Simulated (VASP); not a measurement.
# BiPd (P6_3/mmc) in VASP: further runs, part 2 of 2

VASP 6.6.1. The steps go on from the part before.

## 4. Single point, PBEsol (zz strain of -1 %)

INCAR reads:

```
SYSTEM = BiPd
ALGO = Normal
EDIFF = 1E-6
ENCUT = 520
GGA = PS
ISIF = 2
ISMEAR = -1
LASPH = .True.
LCHARG = .True.
LELF = .True.
LREAL = .False.
LVHAR = .True.
LWAVE = .False.
NBANDS = 33
NELM = 60
PREC = Accurate
SIGMA = 0.03
```

KPOINTS reads:

```
k-points
0
Gamma
  9 9 6
  0 0 0
```

POSCAR reads:

```
BiPd
1.0
    4.2300011007      0.0000000000      0.0000000000
   -2.1150005504      3.6632884113      0.0000000000
    0.0000000000      0.0000000000      5.6331000000
Bi Pd
2 2
Direct
    0.3333333333      0.6666666667      0.2500000000
    0.6666666667      0.3333333333      0.7500000000
    0.0000000000      0.0000000000      0.0000000000
    0.0000000000      0.0000000000      0.5000000000
```

Potentials or basis: VASP PAW PBE potentials, release 64 (Bi_d, Pd).

On the command line:

```
$ cat potpaw_PBE.64/Bi_d/POTCAR potpaw_PBE.64/Pd/POTCAR > POTCAR
$ mpirun -np 1 vasp_std > vasp.out
```

OUTCAR:

```text
SYSTEM = BiPd
   EDIFF = 1E-6
   ENCUT = 520
   GGA = PS
   ISIF = 2
   ISMEAR = -1
   LASPH = .True.
   LREAL = .False.
   NELM = 60
   PREC = Accurate

 ion  position               nearest neighbor table
   1  0.333  0.667  0.250-   3 2.82   4 2.82   3 2.82   4 2.82   3 2.82   4 2.82   2 3.73   2 3.73
                             2 3.73   2 3.73   2 3.73   2 3.73
   2  0.667  0.333  0.750-   3 2.82   4 2.82   3 2.82   4 2.82   3 2.82   4 2.82   1 3.73   1 3.73
                             1 3.73   1 3.73   1 3.73   1 3.73
   3  0.000  0.000  0.000-   4 2.82   4 2.82   1 2.82   2 2.82   2 2.82   1 2.82   2 2.82   1 2.82

   4  0.000  0.000  0.500-   3 2.82   3 2.82   1 2.82   2 2.82   2 2.82   1 2.82   2 2.82   1 2.82

  LATTYP: Found a hexagonal cell.
 ALAT       =     4.2300011007
 C/A-ratio  =     1.3317017811

  Lattice vectors:

 A1 = (   4.2300011007,   0.0000000000,   0.0000000000)
 A2 = (  -2.1150005504,   3.6632884113,   0.0000000000)
 A3 = (   0.0000000000,   0.0000000000,   5.6331000000)

Analysis of symmetry for initial positions (statically):
=====================================================================
 Subroutine PRICEL returns:
 Original cell was already a primitive cell.
[... 172 lines left out ...]
  free energy    TOTEN  =       -21.80792023 eV

  energy without entropy =      -21.79865716  energy(sigma->0) =      -21.80328870

 E-fermi :   9.0193     XC(G=0): -11.5725

 val. band max:        9.0157990339   @ k =   0.2222   0.0000   0.1667
 cond. band min:       9.0358293179   @ k =   0.1111   0.0000   0.1667
 fundamental gap:      0.0200302839
 Fermi energy:         9.0193383192

 k-point     1 :       0.0000    0.0000    0.0000
  band No.  band energies     occupation
      1     -13.7888      2.00000
      2     -13.7888      2.00000
      3     -13.7446      2.00000
      4     -13.7404      2.00000
      5     -13.7404      2.00000
      6     -13.7320      2.00000
[... 853 lines left out ...]
     32      17.4481      0.00000
     33      18.2796      0.00000

 [... further k-points ...]
[... 5 lines left out ...]
  --------------------------------------------------------------------------------------
  -------------------------------------------------------------------------------------
  Total        0.7964202      0.7964202      0.5173942     -0.0000000      0.0000000      0.0000000
  in kB       14.6181960     14.6181960      9.4967074     -0.0000000      0.0000000      0.0000000
  external PRESSURE =      12.9110331 kB  Pullay stress =       0.0000000 kB

 VOLUME and BASIS-vectors are now :
 -----------------------------------------------------------------------------
  energy-cutoff  :      520.00
  volume of cell :       87.29
      direct lattice vectors                 reciprocal lattice vectors
     4.230001101  0.000000000  0.000000000     0.236406558  0.136489390  0.000000000
    -2.115000550  3.663288411  0.000000000     0.000000000  0.272978780  0.000000000
     0.000000000  0.000000000  5.633100000     0.000000000  0.000000000  0.177522146

 POSITION                                       TOTAL-FORCE (eV/Angst)
 -----------------------------------------------------------------------------------
     -0.00000      2.44219      1.40827        -0.000000     -0.000000      0.000000
      2.11500      1.22110      4.22483        -0.000000      0.000000      0.000000
      0.00000      0.00000      0.00000         0.000000      0.000000     -0.000000
      0.00000      0.00000      2.81655         0.000000      0.000000     -0.000000
 -----------------------------------------------------------------------------------
    total drift:                               -0.000000      0.000000      0.000000

  FREE ENERGIE OF THE ION-ELECTRON SYSTEM (eV)
  ---------------------------------------------------
  free  energy   TOTEN  =       -21.8079202272 eV

  energy  without entropy=      -21.7986571628  energy(sigma->0) =      -21.80328870
```

stdout:

```text
POSCAR found type information on POSCAR BiPd
 POSCAR found :  2 types and       4 ions
 scaLAPACK will be used
 -----------------------------------------------------------------------------
|                                                                             |
|                                                                             |
|     You enforced a specific xc type in the INCAR file but a different       |
|     I HOPE YOU KNOW WHAT YOU ARE DOING!                                     |
|                                                                             |
 -----------------------------------------------------------------------------

 LDA part: xc-table for (Slater+PW92), standard interpolation
 POSCAR, INCAR and KPOINTS ok, starting setup
 FFT: planning ... GRIDC
 FFT: planning ... GRID_SOFT
 FFT: planning ... GRID
 WAVECAR not read
 entering main loop
```

It took 66 s on 1 thread of AMD EPYC 9R45 (Zen 5), shared host; peak memory 0.24 GiB.

Results:

* Free energy: -21.8079 eV
* Pressure: 1.3 GPa
* Band gap on the k mesh: zero (bands 25 and 26 overlap by 4.01 eV)

Caveat: the cell differs from its parent crystal (zz strain of -1 %); the PAW data sets were made with another functional, which shifts forces and pressure a little; spin-orbit coupling is left out, which moves the levels of the heavy elements.

## 5. Single point, PBEsol (21.82 Å³/atom)

This run uses another cell than the first one, of 21.82 Å³/atom.

INCAR reads:

```
  PREC = Accurate
  ENCUT = 520
  EDIFF = 1E-7
  ISMEAR = -1
  SIGMA = 0.03
  LREAL = F
  LASPH = T
  NELM = 80
  ALGO = Normal
  ISIF = 2
  LWAVE = F
  LCHARG = F
  GGA = PS
  NBANDS = 33
```

KPOINTS reads:

```
regular mesh
0
Gamma
  9 9 6
```

POSCAR reads:

```
BiPd
1.0
    4.2158538342      0.0000000000      0.0000000000
   -2.1079269171      3.6510365191      0.0000000000
    0.0000000000      0.0000000000      5.6709697575
Bi Pd
2 2
Direct
    0.3333333333      0.6666666667      0.2500000000
    0.6666666667      0.3333333333      0.7500000000
    0.0000000000      0.0000000000      0.0000000000
    0.0000000000      0.0000000000      0.5000000000
```

On the command line:

```
$ cat potpaw_PBE.64/Bi_d/POTCAR potpaw_PBE.64/Pd/POTCAR > POTCAR
$ mpirun -np 1 vasp_std > vasp.out
```

Wall time 77 s (1 thread of AMD EPYC 9R45 (Zen 5), shared host); peak memory 0.24 GiB.

The run converged. Its results:

* Free energy: -21.8053 eV
* Pressure: 1.3 GPa
* Band gap on the k mesh: zero (bands 25 and 26 overlap by 4.03 eV)

Stress tensor (GPa, compression positive):
```
1.61 0.00 0.00
0.00 1.61 0.00
0.00 0.00 0.69
```

Levels at points of the mesh, in eV from the Fermi level:
```
           k point  band 23  band 24  band 25  band 26  band 27  band 28
(0.00, 0.00, 0.00)     0.04     0.89     0.89     2.92     3.10     3.21
(0.00, 0.00, 0.50)    -0.84    -0.84     2.43     2.43     2.43     2.43
```

Caveat: the PAW data sets were made with another functional, which shifts forces and pressure a little; spin-orbit coupling is left out, which moves the levels of the heavy elements.

## 6. Summary

| cell | gap on the mesh (eV) | pressure (GPa) |
| --- | --- | --- |
| a = 4.173, b = 4.173, c = 5.613 Å, angles 90.0, 90.0, 120.0°, 4 atoms | none | 5.0 |
| a = 4.230, b = 4.230, c = 5.576 Å, angles 90.0, 90.0, 120.0°, 4 atoms | none | 2.4 |
| a = 4.230, b = 4.230, c = 5.633 Å, angles 90.0, 90.0, 120.0°, 4 atoms | none | 1.3 |
| a = 4.216, b = 4.216, c = 5.671 Å, angles 90.0, 90.0, 120.0°, 4 atoms | none | 1.3 |

Alike in all rows: task single point; level PBEsol; potentials or basis VASP PAW PBE potentials, release 64 (Bi_d, Pd); no spin polarisation; k mesh 9 × 9 × 6; cutoff (eV) 520; smearing fermi-dirac 0.03 eV.

Caveats: the PAW data sets were made with another functional, which shifts forces and pressure a little; spin-orbit coupling is left out, which moves the levels of the heavy elements; the cell stands under pressure (at least some runs).

Total energies depend on the potentials used, so only differences within one code and one set of settings carry meaning.

The gap in the log of VASP goes by the Fermi energy; the results here count the filled bands.